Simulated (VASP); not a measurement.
# ZrRh3 (Pm-3m) in VASP: single point with PBEsol

Aim: the single point of ZrRh3 with PBEsol.

All numbers are computed with VASP 6.6.1; they aren't measurements. Logs are shortened: lines on timing, memory, paths and dates and some standing lists are left out, and cuts for length are marked.

### Step 1. The cell of the first run

It takes space group Pm-3m (No. 221, cubic). The conventional cell has a = 3.927 Å, b = 3.927 Å, c = 3.927 Å, α = 90.00°, β = 90.00°, γ = 90.00°. Within 3.7 Å of Zr (site symmetry m-3m) lie 12 Rh at 2.78 Å. Rh (site symmetry 4/mmm) has 4 Zr at 2.78 Å and 8 Rh at 2.78 Å within 3.7 Å.

### Step 2. Single point, PBEsol

Input file INCAR:

```
SYSTEM = ZrRh3
ALGO = Normal
EDIFF = 1E-6
ENCUT = 500
GGA = PS
GGA_COMPAT = .FALSE.
ISIF = 2
ISMEAR = -1
LASPH = .TRUE.
LCHARG = .TRUE.
LELF = .TRUE.
LREAL = .FALSE.
LVHAR = .TRUE.
LWAVE = .FALSE.
NBANDS = 36
NELM = 120
PREC = Accurate
SIGMA = 0.1
```

Input file KPOINTS:

```
k-points
0
G
  7 7 7
  0 0 0
```

Input file POSCAR:

```
ZrRh3
1.0
    3.9270000000      0.0000000000      0.0000000000
    0.0000000000      3.9270000000      0.0000000000
    0.0000000000      0.0000000000      3.9270000000
Zr Rh
1 3
Direct
    0.0000000000      0.0000000000      0.0000000000
    0.0000000000      0.5000000000      0.5000000000
    0.5000000000      0.0000000000      0.5000000000
    0.5000000000      0.5000000000      0.0000000000
```

Potentials or basis: VASP PAW PBE potentials, release 64 (Zr_sv, Rh_pv).

Started as:

```
> cat potpaw_PBE.64/Zr_sv/POTCAR potpaw_PBE.64/Rh_pv/POTCAR > POTCAR
> mpirun -np 1 vasp_std > vasp.out
```

OUTCAR:

```text
SYSTEM = ZrRh3
   EDIFF = 1E-6
   ENCUT = 500
   GGA = PS
   ISIF = 2
   ISMEAR = -1
   LASPH = .TRUE.
   LREAL = .FALSE.
   NELM = 120
   PREC = Accurate

 ion  position               nearest neighbor table
   1  0.000  0.000  0.000-   2 2.78   3 2.78   4 2.78   2 2.78   3 2.78   2 2.78   4 2.78   2 2.78
                             3 2.78   4 2.78   3 2.78   4 2.78
   2  0.000  0.500  0.500-   1 2.78   3 2.78   4 2.78   1 2.78   4 2.78   1 2.78   3 2.78   1 2.78
                             3 2.78   4 2.78   4 2.78   3 2.78
   3  0.500  0.000  0.500-   1 2.78   2 2.78   4 2.78   1 2.78   4 2.78   2 2.78   4 2.78   4 2.78
                             1 2.78   2 2.78   1 2.78   2 2.78
   4  0.500  0.500  0.000-   1 2.78   2 2.78   3 2.78   2 2.78   3 2.78   1 2.78   3 2.78   3 2.78
                             1 2.78   2 2.78   2 2.78   1 2.78

  LATTYP: Found a simple cubic cell.
 ALAT       =     3.9270000000

  Lattice vectors:

 A1 = (   3.9270000000,   0.0000000000,   0.0000000000)
 A2 = (   0.0000000000,   3.9270000000,   0.0000000000)
 A3 = (   0.0000000000,   0.0000000000,   3.9270000000)

Analysis of symmetry for initial positions (statically):
=====================================================================
 Subroutine PRICEL returns:
 Original cell was already a primitive cell.

 Routine SETGRP: Setting up the symmetry group for a
 simple cubic supercell.

 Subroutine GETGRP returns: Found 48 space group operations
 (whereof 48 operations were pure point group operations)
 out of a pool of 48 trial point group operations.

The static configuration has the point symmetry O_h .

Analysis of symmetry for dynamics (positions and initial velocities):
=====================================================================
 Subroutine PRICEL returns:
 Original cell was already a primitive cell.

 Routine SETGRP: Setting up the symmetry group for a
 simple cubic supercell.

 Subroutine GETGRP returns: Found 48 space group operations
 (whereof 48 operations were pure point group operations)
 out of a pool of 48 trial point group operations.

The dynamic configuration has the point symmetry O_h .

 Subroutine INISYM returns: Found 48 space group operations
 (whereof 48 operations are pure point group operations),
 and found     1 'primitive' translations

----------------------------------------------------------------------------------------

                                     Primitive cell

  volume of cell :      60.5596

  direct lattice vectors                    reciprocal lattice vectors
     3.927000000  0.000000000  0.000000000     0.254647313  0.000000000  0.000000000
     0.000000000  3.927000000  0.000000000     0.000000000  0.254647313  0.000000000
     0.000000000  0.000000000  3.927000000     0.000000000  0.000000000  0.254647313

  length of vectors
     3.927000000  3.927000000  3.927000000     0.254647313  0.254647313  0.254647313

  position of ions in fractional coordinates (direct lattice)
     0.000000000  0.000000000  0.000000000
     0.000000000  0.500000000  0.500000000
     0.500000000  0.000000000  0.500000000
     0.500000000  0.500000000  0.000000000

  ion indices of the primitive-cell ions
   primitive index   ion index
                 1           1
                 2           2
                 3           3
                 4           4

----------------------------------------------------------------------------------------

 KPOINTS: k-points

Automatic generation of k-mesh.
 Grid dimensions read from file:
 generate k-points for:    7    7    7

 Generating k-lattice:

  Cartesian coordinates                     Fractional coordinates (reciprocal lattice)
     0.036378188  0.000000000  0.000000000     0.142857143  0.000000000  0.000000000
     0.000000000  0.036378188  0.000000000     0.000000000  0.142857143  0.000000000
     0.000000000  0.000000000  0.036378188     0.000000000  0.000000000  0.142857143

  Length of vectors
     0.036378188  0.036378188  0.036378188

  Shift w.r.t. Gamma in fractional coordinates (k-lattice)
     0.000000000  0.000000000  0.000000000

 Subroutine IBZKPT returns following result:
 ===========================================

 Found     20 irreducible k-points:

 Following reciprocal coordinates:
            Coordinates               Weight
  0.000000  0.000000  0.000000      1.000000
  0.142857  0.000000  0.000000      6.000000
  0.285714  0.000000  0.000000      6.000000
  0.428571  0.000000  0.000000      6.000000
  0.142857  0.142857  0.000000     12.000000
  0.285714  0.142857  0.000000     24.000000
[... 12 lines left out ...]
  0.428571  0.428571  0.285714     24.000000
  0.428571  0.428571  0.428571      8.000000
   k-points           NKPTS =     20   k-points in BZ     NKDIM =     20   number of bands    NBANDS=     36
   number of dos      NEDOS =    301   number of ions     NIONS =      4
   total plane-waves  NPLWV =  27000
   dimension x,y,z NGX =    30 NGY =   30 NGZ =   30
   dimension x,y,z NGXF=    60 NGYF=   60 NGZF=   60
   ions per type =               1   3
   NGX,Y,Z   is equivalent  to a cutoff of  12.70, 12.70, 12.70 a.u.
   NGXF,Y,Z  is equivalent  to a cutoff of  25.40, 25.40, 25.40 a.u.
 SYSTEM =  ZrRh3
   PREC   = accura    normal or accurate (medium, high low for compatibility)
   ISTART =      0    job   : 0-new  1-cont  2-samecut
   ICHARG =      2    charge: 1-file 2-atom 10-const
   ISPIN  =      1    spin polarized calculation?
   LNONCOLLINEAR =      F non collinear calculations
   LSORBIT =      F    spin-orbit coupling
   LASPH  =      T    aspherical Exc in radial PAW
   ENCUT  =  500.0 eV  36.75 Ry    6.06 a.u.   7.16  7.16  7.16*2*pi/ulx,y,z
   NELM   =    120;   NELMIN=  2; NELMDL= -5     # of ELM steps
   EDIFF  = 0.1E-05   stopping-criterion for ELM
   LREAL  =      F    real-space projection
   EDIFFG = 0.1E-04   stopping-criterion for IOM
   NSW    =      0    number of steps for IOM
   IBRION =     -1    ionic relax: 0-MD 1-quasi-New 2-CG
   NFREE  =      0    steps in history (QN), initial steepest desc. (CG)
   ISIF   =      2    stress and relaxation
   ISYM   =      2    0-nonsym 1-usesym 2-fastsym
   POTIM  = 0.5000    time-step for ionic-motion
   TEBEG  =    0.0;   TEEND  =   0.0 temperature during run
   PSTRESS=    0.0 pullay stress
   NELECT =      57.0000    total number of electrons
   NUPDOWN=      -1.0000    fix difference up-down
   EMIN   =  10.00;   EMAX   =-10.00  energy-range for DOS
   EFERMI =   0.00;   METHOD = LEGACY
   ISMEAR =    -1;   SIGMA  =   0.10  broadening in eV -4-tet -1-fermi 0-gaus
   EFERMI_NEDOS =   21; number of points for ismear=-14 and -15
   IALGO  =     38    algorithm
   IMIX   =      4    mixing-type and parameters
     AMIX     =   0.40;   BMIX     =  1.00
     AMIX_MAG =   1.60;   BMIX_MAG =  1.00
  volume/ion in A,a.u.               =      15.14       102.17
  Fermi-wavevector in a.u.,A,eV,Ry     =   1.604374  3.031827 35.021602  2.574015
  Thomas-Fermi vector in A             =   2.700889
   LORBIT       =      0    0 simple, 1 ext, 2 COOP (PROOUT), +10 PAW based schemes
   GGA     = PS    functional components
   LHFCALC =     F    Hartree Fock is set to
   AEXX    =    0.0000 exact exchange contribution
   IVDW    =     0    specifies the selected vdW correction
   LEPSILON=     F    determine dielectric tensor
   LRPA    =     F    only Hartree local field effects (RPA)
 non-spin polarized calculation
  energy-cutoff  :      500.00
  volume of cell :       60.56
 maximum number of plane-waves:      1551
 NGX is ok and might be reduce to    30
   NGX = 15   NGY = 15   NGZ = 15

 number of electron      56.9999979 magnetization

 Free energy of the ion-electron system (eV)
  ---------------------------------------------------
  ext. energy  EPLUGINS =         0.00000000
  ---------------------------------------------------
  free energy    TOTEN  =       -36.32656503 eV

  energy without entropy =      -36.21120064  energy(sigma->0) =      -36.26888283

 E-fermi :  11.1376     XC(G=0): -13.5367

 val. band max:       11.1261971428   @ k =   0.2857   0.0000   0.0000
 cond. band min:      11.1805812029   @ k =   0.1429   0.1429   0.0000
 fundamental gap:      0.0543840601
 Fermi energy:        11.1376425904

 k-point     1 :       0.0000    0.0000    0.0000
  band No.  band energies     occupation
      1     -37.1643      2.00000
      2     -35.1136      2.00000
      3     -35.1136      2.00000
      4     -35.1136      2.00000
      5     -34.9072      2.00000
      6     -34.9072      2.00000
[... 28 lines left out ...]
     35      16.4575      0.00000
     36      16.4575      0.00000

 k-point     2 :       0.1429    0.0000    0.0000
  band No.  band energies     occupation
      1     -37.1686      2.00000
      2     -35.1032      2.00000
      3     -35.1032      2.00000
      4     -35.0931      2.00000
      5     -34.9103      2.00000
      6     -34.9103      2.00000
[... 28 lines left out ...]
     35      16.4150      0.00000
     36      17.2031      0.00000

 k-point     3 :       0.2857    0.0000    0.0000
  band No.  band energies     occupation
      1     -37.1781      2.00000
      2     -35.0763      2.00000
      3     -35.0763      2.00000
      4     -35.0376      2.00000
      5     -34.9207      2.00000
      6     -34.9207      2.00000
[... 28 lines left out ...]
     35      16.3299      0.00000
     36      18.8151      0.00000
[... 586 lines left out ...]
 k-point    19 :       0.4286    0.4286    0.2857
  band No.  band energies     occupation
      1     -37.1685      2.00000
      2     -35.1508      2.00000
      3     -35.0810      2.00000
      4     -35.0634      2.00000
      5     -35.0565      2.00000
      6     -34.8306      2.00000
[... 28 lines left out ...]
     35      15.4845      0.00000
     36      16.2791      0.00000

 k-point    20 :       0.4286    0.4286    0.4286
  band No.  band energies     occupation
      1     -37.1591      2.00000
      2     -35.1844      2.00000
      3     -35.0937      2.00000
      4     -35.0937      2.00000
      5     -35.0897      2.00000
      6     -34.7921      2.00000
[... 28 lines left out ...]
     35      15.0918      0.00000
     36      15.9653      0.00000

------------------------ aborting loop because EDIFF is reached ----------------------------------------

  FORCE on cell =-STRESS in cart. coord.  units (eV):
  Direction    XX          YY          ZZ          XY          YZ          ZX
  --------------------------------------------------------------------------------------
  -------------------------------------------------------------------------------------
  Total       -1.3647042     -1.3647042     -1.3647042      0.0000000     -0.0000000      0.0000000
  in kB      -36.1049221    -36.1049221    -36.1049221      0.0000000     -0.0000000      0.0000000
  external PRESSURE =     -36.1049221 kB  Pullay stress =       0.0000000 kB

 VOLUME and BASIS-vectors are now :
 -----------------------------------------------------------------------------
  energy-cutoff  :      500.00
  volume of cell :       60.56
      direct lattice vectors                 reciprocal lattice vectors
     3.927000000  0.000000000  0.000000000     0.254647313  0.000000000  0.000000000
     0.000000000  3.927000000  0.000000000     0.000000000  0.254647313  0.000000000
     0.000000000  0.000000000  3.927000000     0.000000000  0.000000000  0.254647313

 POSITION                                       TOTAL-FORCE (eV/Angst)
 -----------------------------------------------------------------------------------
      0.00000      0.00000      0.00000         0.000000      0.000000      0.000000
      0.00000      1.96350      1.96350         0.000000      0.000000      0.000000
      1.96350      0.00000      1.96350         0.000000      0.000000      0.000000
      1.96350      1.96350      0.00000         0.000000      0.000000      0.000000
 -----------------------------------------------------------------------------------
    total drift:                                0.000000      0.000000     -0.000000

  FREE ENERGIE OF THE ION-ELECTRON SYSTEM (eV)
  ---------------------------------------------------
  free  energy   TOTEN  =       -36.3265650295 eV

  energy  without entropy=      -36.2112006361  energy(sigma->0) =      -36.26888283
```

Wall time 26 s (1 thread of Intel Xeon 8481C, shared host); peak memory 0.19 GiB.

Results:

| Item | Value |
| --- | --- |
| Free energy | -36.3266 eV |
| Pressure | -3.6 GPa |
| Band gap on the k mesh | zero (an odd number of electrons rules out a gap without spin polarisation) |

Caveat: the cell stands under tension; the PAW data sets were made with another functional, which shifts forces and pressure a little.

The gap in the log of VASP goes by the Fermi energy; the results here count the filled bands.